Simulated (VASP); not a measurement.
# LaBiO4 (Cmmm) in VASP: relaxation of cell and atoms with PBE

Aim: the relaxation of cell and atoms of LaBiO4 with PBE.

All numbers are computed with VASP 6.6.1; they aren't measurements. Logs are shortened: lines on timing, memory, paths and dates and some standing lists are left out, and cuts for length are marked.

### Step 1. The cell of the first run

The structure is orthorhombic, space group Cmmm (No. 65). Conventional cell: a = 7.325 Å, b = 7.685 Å, c = 3.531 Å, α = 90.00°, β = 90.00°, γ = 90.00°. Within 3.1 Å of La (site symmetry mmm) lie 6 O at 2.37 to 2.47 Å. Bi (site symmetry mmm) has 6 O at 2.08 to 2.24 Å within 2.8 Å. Within 3.1 Å of O (site symmetry m2m) lie 2 Bi at 2.24 Å and 1 La at 2.47 Å and 5 O at 2.75 to 3.06 Å. O (site symmetry 2mm) has 1 Bi at 2.08 Å and 2 La at 2.37 Å within 2.8 Å.

The cell was generated, and may not be a known phase.

### Step 2. Relaxation of cell and atoms, PBE

File INCAR:

```
SYSTEM = LaBiO4
  PREC = Accurate
  ENCUT = 600
  EDIFF = 1E-6
  ISMEAR = 0
  SIGMA = 0.1
  LREAL = .FALSE.
  LASPH = .TRUE.
  NELM = 100
  ALGO = Normal
  ISIF = 3
  LWAVE = .FALSE.
  LCHARG = .FALSE.
  GGA = PE
  IBRION = 2
  NSW = 100
  EDIFFG = -0.01
```

File KPOINTS:

```
regular mesh
0
G
  8 8 10
  0 0 0
```

File POSCAR:

```
LaBiO4
1.0
    3.6626429533     -3.8424932130      0.0000000000
    3.6626429533      3.8424932130      0.0000000000
    0.0000000000      0.0000000000      3.5309164009
La Bi O
1 1 4
Direct
    0.0000000000      0.0000000000      0.0000000000
    0.5000000000      0.5000000000      0.5000000000
    0.6788977078      0.3211022922      0.0000000000
    0.3211022922      0.6788977078      0.0000000000
    0.2157647242      0.2157647242      0.5000000000
    0.7842352758      0.7842352758      0.5000000000
```

Potentials or basis: VASP PAW PBE potentials, release 64 (La, Bi_d, O).

Launch:

```
cat potpaw_PBE.64/La/POTCAR potpaw_PBE.64/Bi_d/POTCAR potpaw_PBE.64/O/POTCAR > POTCAR
mpirun -np 1 vasp_std > vasp.out
```

OUTCAR:

```text
SYSTEM = LaBiO4
   PREC = Accurate
   ENCUT = 600
   EDIFF = 1E-6
   ISMEAR = 0
   LREAL = .FALSE.
   LASPH = .TRUE.
   NELM = 100
   ISIF = 3
   GGA = PE
   IBRION = 2
   NSW = 100
   EDIFFG = -0.01

 ion  position               nearest neighbor table
   1  0.000  0.000  0.000-   5 2.37   6 2.37   5 2.37   6 2.37   3 2.47   4 2.47
   2  0.500  0.500  0.500-   5 2.08   6 2.08   3 2.24   4 2.24   3 2.24   4 2.24
   3  0.679  0.321  0.000-   2 2.24   2 2.24   1 2.47
   4  0.321  0.679  0.000-   2 2.24   2 2.24   1 2.47
   5  0.216  0.216  0.500-   2 2.08   1 2.37   1 2.37
   6  0.784  0.784  0.500-   2 2.08   1 2.37   1 2.37

  LATTYP: Found a base centered orthorhombic cell.
 ALAT       =     7.3252859066
 B/A-ratio  =     1.0491039563
 C/A-ratio  =     0.4820175548

  Lattice vectors:

 A1 = (   3.6626429533,  -3.8424932130,   0.0000000000)
 A2 = (   3.6626429533,   3.8424932130,   0.0000000000)
 A3 = (   0.0000000000,   0.0000000000,   3.5309164009)

Analysis of symmetry for initial positions (statically):
=====================================================================
 Subroutine PRICEL returns:
 Original cell was already a primitive cell.

 Routine SETGRP: Setting up the symmetry group for a
 base centered orthorhombic supercell.

 Subroutine GETGRP returns: Found  8 space group operations
 (whereof  8 operations were pure point group operations)
 out of a pool of  8 trial point group operations.

The static configuration has the point symmetry D_2h.

Analysis of symmetry for dynamics (positions and initial velocities):
=====================================================================
 Subroutine PRICEL returns:
 Original cell was already a primitive cell.

 Routine SETGRP: Setting up the symmetry group for a
 base centered orthorhombic supercell.

 Subroutine GETGRP returns: Found  8 space group operations
 (whereof  8 operations were pure point group operations)
 out of a pool of  8 trial point group operations.

The dynamic configuration has the point symmetry D_2h.

 Subroutine INISYM returns: Found  8 space group operations
 (whereof  8 operations are pure point group operations),
 and found     1 'primitive' translations

----------------------------------------------------------------------------------------

                                     Primitive cell

  volume of cell :      99.3860

  direct lattice vectors                    reciprocal lattice vectors
     3.662642953 -3.842493213  0.000000000     0.136513443 -0.130123847  0.000000000
     3.662642953  3.842493213  0.000000000     0.136513443  0.130123847  0.000000000
     0.000000000  0.000000000  3.530916401     0.000000000  0.000000000  0.283212596

  length of vectors
     5.308456225  5.308456225  3.530916401     0.188595164  0.188595164  0.283212596

  position of ions in fractional coordinates (direct lattice)
     0.000000000  0.000000000  0.000000000
     0.500000000  0.500000000  0.500000000
     0.678897708  0.321102292  0.000000000
     0.321102292  0.678897708  0.000000000
     0.215764724  0.215764724  0.500000000
     0.784235276  0.784235276  0.500000000

  ion indices of the primitive-cell ions
   primitive index   ion index
                 1           1
                 2           2
                 3           3
                 4           4
                 5           5
                 6           6

----------------------------------------------------------------------------------------

 KPOINTS: regular mesh

Automatic generation of k-mesh.
 Grid dimensions read from file:
 generate k-points for:    8    8   10

 Generating k-lattice:

  Cartesian coordinates                     Fractional coordinates (reciprocal lattice)
     0.017064180 -0.016265481  0.000000000     0.125000000 -0.000000000  0.000000000
     0.017064180  0.016265481  0.000000000    -0.000000000  0.125000000  0.000000000
     0.000000000  0.000000000  0.028321260     0.000000000  0.000000000  0.100000000

  Length of vectors
     0.023574395  0.023574395  0.028321260

  Shift w.r.t. Gamma in fractional coordinates (k-lattice)
     0.000000000  0.000000000  0.000000000

 Subroutine IBZKPT returns following result:
 ===========================================

 Found    126 irreducible k-points:

 Following reciprocal coordinates:
            Coordinates               Weight
  0.000000  0.000000  0.000000      1.000000
  0.125000  0.000000  0.000000      4.000000
  0.250000  0.000000  0.000000      4.000000
  0.375000 -0.000000  0.000000      4.000000
  0.500000  0.000000  0.000000      2.000000
  0.125000  0.125000  0.000000      2.000000
[... 16 lines left out ...]
  0.125000  0.000000  0.100000      8.000000
  0.250000  0.000000  0.100000      8.000000
 [... further k-points ...]
   k-points           NKPTS =    126   k-points in BZ     NKDIM =    126   number of bands    NBANDS=     30
   number of dos      NEDOS =    301   number of ions     NIONS =      6
   total plane-waves  NPLWV =  49392
   dimension x,y,z NGX =    42 NGY =   42 NGZ =   28
   dimension x,y,z NGXF=    84 NGYF=   84 NGZF=   56
   ions per type =               1   1   4
   NGX,Y,Z   is equivalent  to a cutoff of  13.15, 13.15, 13.18 a.u.
   NGXF,Y,Z  is equivalent  to a cutoff of  26.31, 26.31, 26.37 a.u.
 SYSTEM =  LaBiO4
   PREC   = accura    normal or accurate (medium, high low for compatibility)
   ISTART =      0    job   : 0-new  1-cont  2-samecut
   ICHARG =      2    charge: 1-file 2-atom 10-const
   ISPIN  =      1    spin polarized calculation?
   LNONCOLLINEAR =      F non collinear calculations
   LSORBIT =      F    spin-orbit coupling
   LASPH  =      T    aspherical Exc in radial PAW
   ENCUT  =  600.0 eV  44.10 Ry    6.64 a.u.  10.60 10.60  7.05*2*pi/ulx,y,z
   NELM   =    100;   NELMIN=  2; NELMDL= -5     # of ELM steps
   EDIFF  = 0.1E-05   stopping-criterion for ELM
   LREAL  =      F    real-space projection
   EDIFFG = -.1E-01   stopping-criterion for IOM
   NSW    =    100    number of steps for IOM
   IBRION =      2    ionic relax: 0-MD 1-quasi-New 2-CG
   NFREE  =      1    steps in history (QN), initial steepest desc. (CG)
   ISIF   =      3    stress and relaxation
   ISYM   =      2    0-nonsym 1-usesym 2-fastsym
   POTIM  = 0.5000    time-step for ionic-motion
   TEBEG  =    0.0;   TEEND  =   0.0 temperature during run
   PSTRESS=    0.0 pullay stress
   NELECT =      50.0000    total number of electrons
   NUPDOWN=      -1.0000    fix difference up-down
   EMIN   =  10.00;   EMAX   =-10.00  energy-range for DOS
   EFERMI =   0.00;   METHOD = LEGACY
   ISMEAR =     0;   SIGMA  =   0.10  broadening in eV -4-tet -1-fermi 0-gaus
   EFERMI_NEDOS =   21; number of points for ismear=-14 and -15
   IALGO  =     38    algorithm
   IMIX   =      4    mixing-type and parameters
     AMIX     =   0.40;   BMIX     =  1.00
     AMIX_MAG =   1.60;   BMIX_MAG =  1.00
  volume/ion in A,a.u.               =      16.56       111.78
  Fermi-wavevector in a.u.,A,eV,Ry     =   1.302036  2.460492 23.065940  1.695299
  Thomas-Fermi vector in A             =   2.433131
   LORBIT       =      0    0 simple, 1 ext, 2 COOP (PROOUT), +10 PAW based schemes
   GGA     = PE    functional components
   LHFCALC =     F    Hartree Fock is set to
   AEXX    =    0.0000 exact exchange contribution
   IVDW    =     0    specifies the selected vdW correction
   LEPSILON=     F    determine dielectric tensor
   LRPA    =     F    only Hartree local field effects (RPA)
 conjugate gradient relaxation of ions
 non-spin polarized calculation
 Gauss-broadening in eV      SIGMA  =   0.10
  energy-cutoff  :      600.00
  volume of cell :       99.39
 maximum number of plane-waves:      3344
   NGX = 21   NGY = 21   NGZ = 15

--------------------------------------- Ionic step        1  -------------------------------------------

 number of electron      50.0000024 magnetization

 Free energy of the ion-electron system (eV)
  ---------------------------------------------------
  ext. energy  EPLUGINS =         0.00000000
  ---------------------------------------------------
  free energy    TOTEN  =       -39.96132715 eV

  energy without entropy =      -39.96073816  energy(sigma->0) =      -39.96103266

------------------------ aborting loop because EDIFF is reached ----------------------------------------

  FORCE on cell =-STRESS in cart. coord.  units (eV):
  Direction    XX          YY          ZZ          XY          YZ          ZX
  --------------------------------------------------------------------------------------
  -------------------------------------------------------------------------------------
  Total       -0.0328423     -0.0304401     -0.0566126      0.0000000      0.0000000      0.0000000
  in kB       -0.5294423     -0.4907167     -0.9126382      0.0000000      0.0000000      0.0000000
  external PRESSURE =      -0.6442658 kB  Pullay stress =       0.0000000 kB

 VOLUME and BASIS-vectors are now :
 -----------------------------------------------------------------------------
  energy-cutoff  :      600.00
  volume of cell :       99.39
      direct lattice vectors                 reciprocal lattice vectors
     3.662642953 -3.842493213  0.000000000     0.136513443 -0.130123847  0.000000000
     3.662642953  3.842493213  0.000000000     0.136513443  0.130123847  0.000000000
     0.000000000  0.000000000  3.530916401     0.000000000  0.000000000  0.283212596
[... 81 lines left out ...]
 POSITION                                       TOTAL-FORCE (eV/Angst)
 -----------------------------------------------------------------------------------
      0.00000      0.00000      0.00000        -0.000000      0.000000      0.000000
      3.66172      0.00000      1.76469        -0.000000      0.000000      0.000000
      3.66172     -1.37676      0.00000        -0.000000     -0.010079      0.000000
      3.66172      1.37676      0.00000        -0.000000      0.010079      0.000000
      1.57778      0.00000      1.76469         0.004062      0.000000     -0.000000
      5.74565      0.00000      1.76469        -0.004062      0.000000      0.000000
 -----------------------------------------------------------------------------------
    total drift:                                0.000000     -0.000000      0.000000

  FREE ENERGIE OF THE ION-ELECTRON SYSTEM (eV)
  ---------------------------------------------------
  free  energy   TOTEN  =       -39.9615752908 eV

  energy  without entropy=      -39.9609578119  energy(sigma->0) =      -39.96126655

--------------------------------------- Ionic step        4  -------------------------------------------

 number of electron      50.0000024 magnetization

 Free energy of the ion-electron system (eV)
  ---------------------------------------------------
  ext. energy  EPLUGINS =         0.00000000
  ---------------------------------------------------
  free energy    TOTEN  =       -39.96159153 eV

  energy without entropy =      -39.96096489  energy(sigma->0) =      -39.96127821

 E-fermi :   4.1107     XC(G=0):  -9.8393

 val. band max:        4.0795902533   @ k =   0.0000   0.0000   0.5000
 cond. band min:       4.1833509764   @ k =   0.5000   0.5000   0.0000
 fundamental gap:      0.1037607231
 Fermi energy:         4.1106697352

 k-point     1 :       0.0000    0.0000    0.0000
  band No.  band energies     occupation
      1     -25.8162      2.00000
      2     -18.3793      2.00000
      3     -18.0889      2.00000
      4     -18.0263      2.00000
      5     -17.9673      2.00000
      6     -17.8394      2.00000
[... 781 lines left out ...]
     29       9.2474      0.00000
     30       9.3617      0.00000

 [... further k-points ...]

------------------------ aborting loop because EDIFF is reached ----------------------------------------

  FORCE on cell =-STRESS in cart. coord.  units (eV):
  Direction    XX          YY          ZZ          XY          YZ          ZX
  --------------------------------------------------------------------------------------
  -------------------------------------------------------------------------------------
  Total       -0.0280259     -0.0268555     -0.0073948      0.0000000      0.0000000      0.0000000
  in kB       -0.4519221     -0.4330493     -0.1192425      0.0000000      0.0000000      0.0000000
  external PRESSURE =      -0.3347379 kB  Pullay stress =       0.0000000 kB

 VOLUME and BASIS-vectors are now :
 -----------------------------------------------------------------------------
  energy-cutoff  :      600.00
  volume of cell :       99.36
      direct lattice vectors                 reciprocal lattice vectors
     3.661443050 -3.842356792  0.000000000     0.136558180 -0.130128467  0.000000000
     3.661443050  3.842356792  0.000000000     0.136558180  0.130128467  0.000000000
     0.000000000  0.000000000  3.531238969     0.000000000  0.000000000  0.283186725

 POSITION                                       TOTAL-FORCE (eV/Angst)
 -----------------------------------------------------------------------------------
      7.32289      0.00000      0.00000        -0.000000      0.000000     -0.000000
      3.66144      0.00000      1.76562        -0.000000     -0.000000     -0.000000
      3.66144     -1.37785      0.00000         0.000000      0.005165      0.000000
      3.66144      1.37785      0.00000         0.000000     -0.005165      0.000000
      1.57751      0.00000      1.76562         0.002649      0.000000      0.000000
      5.74537      0.00000      1.76562        -0.002649      0.000000     -0.000000
 -----------------------------------------------------------------------------------
    total drift:                               -0.000000      0.000000     -0.000000

  FREE ENERGIE OF THE ION-ELECTRON SYSTEM (eV)
  ---------------------------------------------------
  free  energy   TOTEN  =       -39.9615915309 eV

  energy  without entropy=      -39.9609648932  energy(sigma->0) =      -39.96127821

 reached required accuracy - stopping structural energy minimisation
```

It took 13 min on 1 thread of Intel Xeon Platinum 8259CL at 2.50GHz (Skylake/Cascade Lake), shared host; peak memory 0.6 GiB.

Results:

- Free energy: -39.9616 eV
- Relaxed volume: 16.56 Å³/atom
- Relaxed cell: a = 5.308 Å, b = 5.308 Å, c = 3.531 Å, α = 90.00°, β = 90.00°, γ = 92.76°
- Space group after relaxing (to 0.1 Å): Cmmm (No. 65)
- Energy gained by relaxing: 0.0 meV/atom
- Ionic steps: 4
- Pressure after relaxing: 0.0 GPa
- Largest force after relaxing: 0.005 eV/Å
- Band gap on the k mesh: zero (bands 25 and 26 overlap by 0.06 eV)

Forces on the atoms (eV/Å):
```
La   0.000  0.000  0.000
Bi   0.000  0.000  0.000
O    0.000  0.005  0.000
O    0.000 -0.005  0.000
O    0.003  0.000  0.000
O   -0.003  0.000  0.000
```

The path:
```tsv
step	energy change (eV)	largest force (eV/Å)	pressure (GPa)	volume (Å³)
1	0.0000	0.0511	-0.06	99.39
2	-0.0002	0.0086	0.04	99.29
3	-0.0002	0.0101	0.05	99.29
4	-0.0003	0.0052	-0.03	99.36
```

Final structure:
```cif
data_structure
_symmetry_space_group_name_H-M 'P 1'
_symmetry_Int_Tables_number 1
_cell_length_a 5.3075
_cell_length_b 5.3075
_cell_length_c 3.5312
_cell_angle_alpha 90.000
_cell_angle_beta 90.000
_cell_angle_gamma 92.762
_cell_volume 99.36
loop_
_atom_site_label
_atom_site_type_symbol
_atom_site_fract_x
_atom_site_fract_y
_atom_site_fract_z
_atom_site_occupancy
La1 La 0.00000 0.00000 0.00000 1
Bi1 Bi 0.50000 0.50000 0.50000 1
O1 O 0.67930 0.32070 0.00000 1
O2 O 0.32070 0.67930 0.00000 1
O3 O 0.21542 0.21542 0.50000 1
O4 O 0.78458 0.78458 0.50000 1
```

Levels at points of the mesh, in eV from the Fermi level:
```tsv
k point	band 21	band 22	band 23	band 24	band 25	band 26	band 27	band 28	band 29	band 30
(0.00, 0.00, 0.00)	-1.35	-0.91	-0.89	-0.86	-0.19	-0.09	3.75	5.06	5.20	5.22
(0.50, 0.00, 0.00)	-1.41	-1.38	-0.98	-0.83	-0.41	1.09	3.84	4.93	4.96	5.24
(0.50, 0.50, 0.00)	-1.27	-1.17	-0.92	-0.78	-0.74	0.07	4.50	4.92	5.21	5.25
(0.00, 0.00, 0.50)	-1.47	-1.34	-0.97	-0.55	-0.03	2.12	4.99	5.28	5.28	5.39
(0.50, 0.00, 0.50)	-1.38	-1.13	-0.92	-0.70	-0.70	1.87	4.88	5.18	5.25	5.28
(0.50, 0.50, 0.50)	-1.04	-1.00	-0.73	-0.58	-0.25	2.30	4.96	5.20	5.23	5.29
```

Caveat: spin-orbit coupling is left out, which moves the levels of the heavy elements.

The gap in the log of VASP goes by the Fermi energy; the results here count the filled bands.